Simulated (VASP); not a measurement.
# Zr4C3N2 in VASP: reference runs

Reference runs on Zr4C3N2: the cell as given.

All numbers are computed with VASP 6.6.1; they aren't measurements. Logs are shortened: lines on timing, memory, paths and dates and some standing lists are left out, and cuts for length are marked.

### 1 The cell of the first run

The cell holds a slab with vacuum, 9 atoms: a = 3.290 Å, b = 3.290 Å, c = 25.745 Å, α = 90.00°, β = 90.00°, γ = 120.00°.

### 2 Single point, PBE (the (0 0 1) slab of Zr2CN, cut from the database cell, not relaxed)

File INCAR:

```
SYSTEM = Zr4C3N2
ALGO = Normal
DIPOL = 0.5 0.5 0.500
EDIFF = 1E-7
ENCUT = 520
GGA = PE
IDIPOL = 3
ISIF = 2
ISMEAR = -1
LASPH = .True.
LCHARG = .False.
LDIPOL = .True.
LREAL = .False.
LWAVE = .False.
NBANDS = 45
NELM = 100
PREC = Accurate
SIGMA = 0.05
```

File KPOINTS:

```
k-points
0
Gamma
  9 9 1
  0 0 0
```

File POSCAR:

```
Zr4C3N2
1.0
    3.2899655959      0.0000000000      0.0000000000
   -1.6449827980      2.8491937837      0.0000000000
    0.0000000000      0.0000000000     25.7452365812
C Zr N
3 4 2
Direct
    0.6666666667      0.3333333333      0.2913160256
    0.3333333333      0.6666666667      0.5000000000
    0.0000000000      0.0000000000      0.7086839744
    0.3333333333      0.6666666667      0.3429030756
    0.6666666667      0.3333333333      0.4484129501
    0.0000000000      0.0000000000      0.5515870499
    0.3333333333      0.6666666667      0.6570969244
    0.0000000000      0.0000000000      0.3956580128
    0.6666666667      0.3333333333      0.6043419872
```

Potentials or basis: VASP PAW PBE potentials, release 64 (C, Zr_sv, N).

Run with:

```console
cat potpaw_PBE.64/C/POTCAR potpaw_PBE.64/Zr_sv/POTCAR potpaw_PBE.64/N/POTCAR > POTCAR
mpirun -np 1 vasp_std > vasp.out
```

OUTCAR:

```text
SYSTEM = Zr4C3N2
   EDIFF = 1E-7
   ENCUT = 520
   GGA = PE
   ISIF = 2
   ISMEAR = -1
   LASPH = .True.
   LREAL = .False.
   NELM = 100
   PREC = Accurate

 ion  position               nearest neighbor table
   1  0.667  0.333  0.291-   4 2.32   4 2.32   4 2.32
   2  0.333  0.667  0.500-   5 2.32   6 2.32   5 2.32   6 2.32   6 2.32   5 2.32
   3  0.000  0.000  0.709-   7 2.32   7 2.32   7 2.32
   4  0.333  0.667  0.343-   1 2.32   1 2.32   1 2.32   8 2.34   8 2.34   8 2.34   5 3.31   5 3.31
                             5 3.31
   5  0.667  0.333  0.448-   2 2.32   2 2.32   2 2.32   8 2.34   8 2.34   8 2.34   6 3.27   6 3.27
                             6 3.27   4 3.31   4 3.31   4 3.31
   6  0.000  0.000  0.552-   2 2.32   2 2.32   2 2.32   9 2.34   9 2.34   9 2.34   5 3.27   5 3.27
                             5 3.27   7 3.31   7 3.31   7 3.31
   7  0.333  0.667  0.657-   3 2.32   3 2.32   3 2.32   9 2.34   9 2.34   9 2.34   6 3.31   6 3.31
                             6 3.31
   8  0.000  0.000  0.396-   4 2.34   4 2.34   4 2.34   5 2.34   5 2.34   5 2.34
   9  0.667  0.333  0.604-   7 2.34   7 2.34   7 2.34   6 2.34   6 2.34   6 2.34

  LATTYP: Found a hexagonal cell.
 ALAT       =     3.2899655959
 C/A-ratio  =     7.8253817041

  Lattice vectors:

 A1 = (   3.2899655959,   0.0000000000,   0.0000000000)
 A2 = (  -1.6449827980,   2.8491937837,   0.0000000000)
 A3 = (   0.0000000000,   0.0000000000,  25.7452365812)

Analysis of symmetry for initial positions (statically):
=====================================================================
 Subroutine PRICEL returns:
 Original cell was already a primitive cell.

 Routine SETGRP: Setting up the symmetry group for a
 hexagonal supercell.

 Subroutine GETGRP returns: Found 12 space group operations
 (whereof  6 operations were pure point group operations)
 out of a pool of 24 trial point group operations.

The static configuration has the point symmetry C_3v.
 The point group associated with its full space group is D_3d.

Analysis of symmetry for dynamics (positions and initial velocities):
=====================================================================
 Subroutine PRICEL returns:
 Original cell was already a primitive cell.

 Routine SETGRP: Setting up the symmetry group for a
 hexagonal supercell.

 Subroutine GETGRP returns: Found 12 space group operations
 (whereof  6 operations were pure point group operations)
 out of a pool of 24 trial point group operations.

The dynamic configuration has the point symmetry C_3v.
 The point group associated with its full space group is D_3d.

 Subroutine INISYM returns: Found 12 space group operations
 (whereof  6 operations are pure point group operations),
 and found     1 'primitive' translations

----------------------------------------------------------------------------------------

                                     Primitive cell

  volume of cell :     241.3294

  direct lattice vectors                    reciprocal lattice vectors
     3.289965596  0.000000000  0.000000000     0.303954546  0.175488239  0.000000000
    -1.644982798  2.849193784  0.000000000     0.000000000  0.350976478  0.000000000
     0.000000000  0.000000000 25.745236581     0.000000000  0.000000000  0.038842137

  length of vectors
     3.289965596  3.289965596 25.745236581     0.350976478  0.350976478  0.038842137

  position of ions in fractional coordinates (direct lattice)
     0.666666667  0.333333333  0.291316026
     0.333333333  0.666666667  0.500000000
     0.000000000  0.000000000  0.708683974
     0.333333333  0.666666667  0.342903076
     0.666666667  0.333333333  0.448412950
     0.000000000  0.000000000  0.551587050
     0.333333333  0.666666667  0.657096924
     0.000000000  0.000000000  0.395658013
     0.666666667  0.333333333  0.604341987

  ion indices of the primitive-cell ions
   primitive index   ion index
                 1           1
                 2           2
                 3           3
                 4           4
                 5           5
                 6           6
                 7           7
                 8           8
                 9           9

----------------------------------------------------------------------------------------

 KPOINTS: k-points

Automatic generation of k-mesh.
 Grid dimensions read from file:
 generate k-points for:    9    9    1

 Generating k-lattice:

  Cartesian coordinates                     Fractional coordinates (reciprocal lattice)
     0.033772727  0.019498693  0.000000000     0.111111111  0.000000000  0.000000000
     0.000000000  0.038997386  0.000000000     0.000000000  0.111111111  0.000000000
     0.000000000  0.000000000  0.038842137     0.000000000  0.000000000  1.000000000

  Length of vectors
     0.038997386  0.038997386  0.038842137

  Shift w.r.t. Gamma in fractional coordinates (k-lattice)
     0.000000000  0.000000000  0.000000000

 Subroutine IBZKPT returns following result:
 ===========================================

 Found     12 irreducible k-points:

 Following reciprocal coordinates:
            Coordinates               Weight
  0.000000  0.000000  0.000000      1.000000
  0.111111 -0.000000  0.000000      6.000000
  0.222222  0.000000  0.000000      6.000000
  0.333333  0.000000  0.000000      6.000000
  0.444444  0.000000  0.000000      6.000000
  0.111111  0.111111  0.000000      6.000000
  0.222222  0.111111  0.000000     12.000000
  0.333333  0.111111  0.000000     12.000000
  0.444444  0.111111  0.000000      6.000000
  0.222222  0.222222  0.000000      6.000000
  0.333333  0.222222  0.000000     12.000000
  0.333333  0.333333  0.000000      2.000000
   k-points           NKPTS =     12   k-points in BZ     NKDIM =     12   number of bands    NBANDS=     45
   number of dos      NEDOS =    301   number of ions     NIONS =      9
   total plane-waves  NPLWV = 110592
   dimension x,y,z NGX =    24 NGY =   24 NGZ =  192
   dimension x,y,z NGXF=    48 NGYF=   48 NGZF=  384
   ions per type =               3   4   2
   NGX,Y,Z   is equivalent  to a cutoff of  12.13, 12.13, 12.40 a.u.
   NGXF,Y,Z  is equivalent  to a cutoff of  24.25, 24.25, 24.80 a.u.
 SYSTEM =  Zr4C3N2
   PREC   = accura    normal or accurate (medium, high low for compatibility)
   ISTART =      0    job   : 0-new  1-cont  2-samecut
   ICHARG =      2    charge: 1-file 2-atom 10-const
   ISPIN  =      1    spin polarized calculation?
   LNONCOLLINEAR =      F non collinear calculations
   LSORBIT =      F    spin-orbit coupling
   LASPH  =      T    aspherical Exc in radial PAW
   ENCUT  =  520.0 eV  38.22 Ry    6.18 a.u.   6.12  6.12 47.87*2*pi/ulx,y,z
   NELM   =    100;   NELMIN=  2; NELMDL= -5     # of ELM steps
   EDIFF  = 0.1E-06   stopping-criterion for ELM
   LREAL  =      F    real-space projection
   EDIFFG = 0.1E-05   stopping-criterion for IOM
   NSW    =      0    number of steps for IOM
   IBRION =     -1    ionic relax: 0-MD 1-quasi-New 2-CG
   NFREE  =      0    steps in history (QN), initial steepest desc. (CG)
   ISIF   =      2    stress and relaxation
   ISYM   =      2    0-nonsym 1-usesym 2-fastsym
   POTIM  = 0.5000    time-step for ionic-motion
   TEBEG  =    0.0;   TEEND  =   0.0 temperature during run
   PSTRESS=    0.0 pullay stress
   NELECT =      70.0000    total number of electrons
   NUPDOWN=      -1.0000    fix difference up-down
   EMIN   =  10.00;   EMAX   =-10.00  energy-range for DOS
   EFERMI =   0.00;   METHOD = LEGACY
   ISMEAR =    -1;   SIGMA  =   0.05  broadening in eV -4-tet -1-fermi 0-gaus
   EFERMI_NEDOS =   21; number of points for ismear=-14 and -15
   IALGO  =     38    algorithm
   IMIX   =      4    mixing-type and parameters
     AMIX     =   0.40;   BMIX     =  1.00
     AMIX_MAG =   1.60;   BMIX_MAG =  1.00
  volume/ion in A,a.u.               =      26.81       180.95
  Fermi-wavevector in a.u.,A,eV,Ry     =   1.083688  2.047873 15.978394  1.174379
  Thomas-Fermi vector in A             =   2.219760
   LORBIT       =      0    0 simple, 1 ext, 2 COOP (PROOUT), +10 PAW based schemes
   GGA     = PE    functional components
   LHFCALC =     F    Hartree Fock is set to
   AEXX    =    0.0000 exact exchange contribution
   IVDW    =     0    specifies the selected vdW correction
   LEPSILON=     F    determine dielectric tensor
   LRPA    =     F    only Hartree local field effects (RPA)
 non-spin polarized calculation
  energy-cutoff  :      520.00
  volume of cell :      241.33
 maximum number of plane-waves:      6552
   NGX = 13   NGY = 13   NGZ = 95

 number of electron      69.9999995 magnetization

 dipolmoment           0.000000      0.000000      0.000000 electrons x Angstroem

 Free energy of the ion-electron system (eV)
  ---------------------------------------------------
  ext. energy  EPLUGINS =         0.00000000
  ---------------------------------------------------
  free energy    TOTEN  =       -80.64792356 eV

  energy without entropy =      -80.54432434  energy(sigma->0) =      -80.59612395

 E-fermi :   0.7450     XC(G=0):  -6.2624

 val. band max:        0.7431206156   @ k =   0.4444   0.0000   0.0000
 cond. band min:       0.7489825292   @ k =   0.1111  -0.0000   0.0000
 fundamental gap:      0.0058619136
 Fermi energy:         0.7449615776

 k-point     1 :       0.0000    0.0000    0.0000
  band No.  band energies     occupation
      1     -48.2006      2.00000
      2     -48.1387      2.00000
      3     -47.5771      2.00000
      4     -47.5770      2.00000
      5     -26.6967      2.00000
      6     -26.2752      2.00000
[... 37 lines left out ...]
     44       3.5683      0.00000
     45       3.6926      0.00000

 k-point     2 :       0.1111   -0.0000    0.0000
  band No.  band energies     occupation
      1     -48.1900      2.00000
      2     -48.1313      2.00000
      3     -47.5683      2.00000
      4     -47.5682      2.00000
      5     -26.6636      2.00000
      6     -26.2800      2.00000
[... 37 lines left out ...]
     44       3.7687      0.00000
     45       4.0390      0.00000

 k-point     3 :       0.2222    0.0000    0.0000
  band No.  band energies     occupation
      1     -48.1624      2.00000
      2     -48.1130      2.00000
      3     -47.5460      2.00000
      4     -47.5459      2.00000
      5     -26.5812      2.00000
      6     -26.3723      2.00000
[... 37 lines left out ...]
     44       4.2772      0.00000
     45       4.4978      0.00000

 k-point     4 :       0.3333    0.0000    0.0000
  band No.  band energies     occupation
      1     -48.1294      2.00000
      2     -48.0935      2.00000
      3     -47.5204      2.00000
      4     -47.5204      2.00000
      5     -26.5972      2.00000
      6     -26.5287      2.00000
[... 325 lines left out ...]
     44       4.8741      0.00000
     45       4.9152      0.00000

 k-point    11 :       0.3333    0.2222    0.0000
  band No.  band energies     occupation
      1     -48.0937      2.00000
      2     -48.0796      2.00000
      3     -47.4962      2.00000
      4     -47.4962      2.00000
      5     -26.6371      2.00000
      6     -26.5649      2.00000
[... 37 lines left out ...]
     44       4.7475      0.00000
     45       4.9139      0.00000

 k-point    12 :       0.3333    0.3333    0.0000
  band No.  band energies     occupation
      1     -48.0821      2.00000
      2     -48.0821      2.00000
      3     -47.4918      2.00000
      4     -47.4918      2.00000
      5     -26.5305      2.00000
      6     -26.5166      2.00000
[... 37 lines left out ...]
     44       4.8732      0.00000
     45       4.8732      0.00000

------------------------ aborting loop because EDIFF is reached ----------------------------------------

 vacuum level on the upper side and lower side of the slab       (xc-potential included)        -0.068        -0.068

  FORCE on cell =-STRESS in cart. coord.  units (eV):
  Direction    XX          YY          ZZ          XY          YZ          ZX
  --------------------------------------------------------------------------------------
  -------------------------------------------------------------------------------------
  Total       -1.8199115     -1.8199115     -3.6532023      0.0000000      0.0000000     -0.0000000
  in kB      -12.0823282    -12.0823282    -24.2534803      0.0000000      0.0000000     -0.0000000
  external PRESSURE =     -16.1393789 kB  Pullay stress =       0.0000000 kB

 VOLUME and BASIS-vectors are now :
 -----------------------------------------------------------------------------
  energy-cutoff  :      520.00
  volume of cell :      241.33
      direct lattice vectors                 reciprocal lattice vectors
     3.289965596  0.000000000  0.000000000     0.303954546  0.175488239  0.000000000
    -1.644982798  2.849193784  0.000000000     0.000000000  0.350976478  0.000000000
     0.000000000  0.000000000 25.745236581     0.000000000  0.000000000  0.038842137

 POSITION                                       TOTAL-FORCE (eV/Angst)
 -----------------------------------------------------------------------------------
      1.64498      0.94973      7.50000         0.000000      0.000000      1.659498
     -0.00000      1.89946     12.87262        -0.000000      0.000000     -0.000000
      0.00000      0.00000     18.24524        -0.000000     -0.000000     -1.659498
     -0.00000      1.89946      8.82812         0.000000     -0.000000     -1.882156
      1.64498      0.94973     11.54450        -0.000000     -0.000000     -0.469204
      0.00000      0.00000     14.20074         0.000000      0.000000      0.469204
     -0.00000      1.89946     16.91712        -0.000000      0.000000      1.882156
      0.00000      0.00000     10.18631         0.000000      0.000000      0.412458
      1.64498      0.94973     15.55893        -0.000000     -0.000000     -0.412458
 -----------------------------------------------------------------------------------
    total drift:                                0.000000     -0.000000      0.000000

  FREE ENERGIE OF THE ION-ELECTRON SYSTEM (eV)
  ---------------------------------------------------
  free  energy   TOTEN  =       -80.6479235552 eV

  energy  without entropy=      -80.5443243446  energy(sigma->0) =      -80.59612395

 vacuum level on the upper side and lower side of the slab         7.644         7.644
```

Run time: 3.1 min. Hardware: 1 thread of Intel Xeon Platinum 8488C (Sapphire Rapids), shared host; peak memory 0.38 GiB.

Results:

```
Free energy            : -80.6479 eV
Largest force          : 1.882 eV/Å
Band gap on the k mesh : none (metal or under the smearing width)
```

Forces in eV/Å, atoms in the order of the input:
```
C    0.000  0.000  1.659
C    0.000  0.000  0.000
C    0.000  0.000 -1.659
Zr   0.000  0.000 -1.882
Zr   0.000  0.000 -0.469
Zr   0.000  0.000  0.469
Zr   0.000  0.000  1.882
N    0.000  0.000  0.412
N    0.000  0.000 -0.412
```
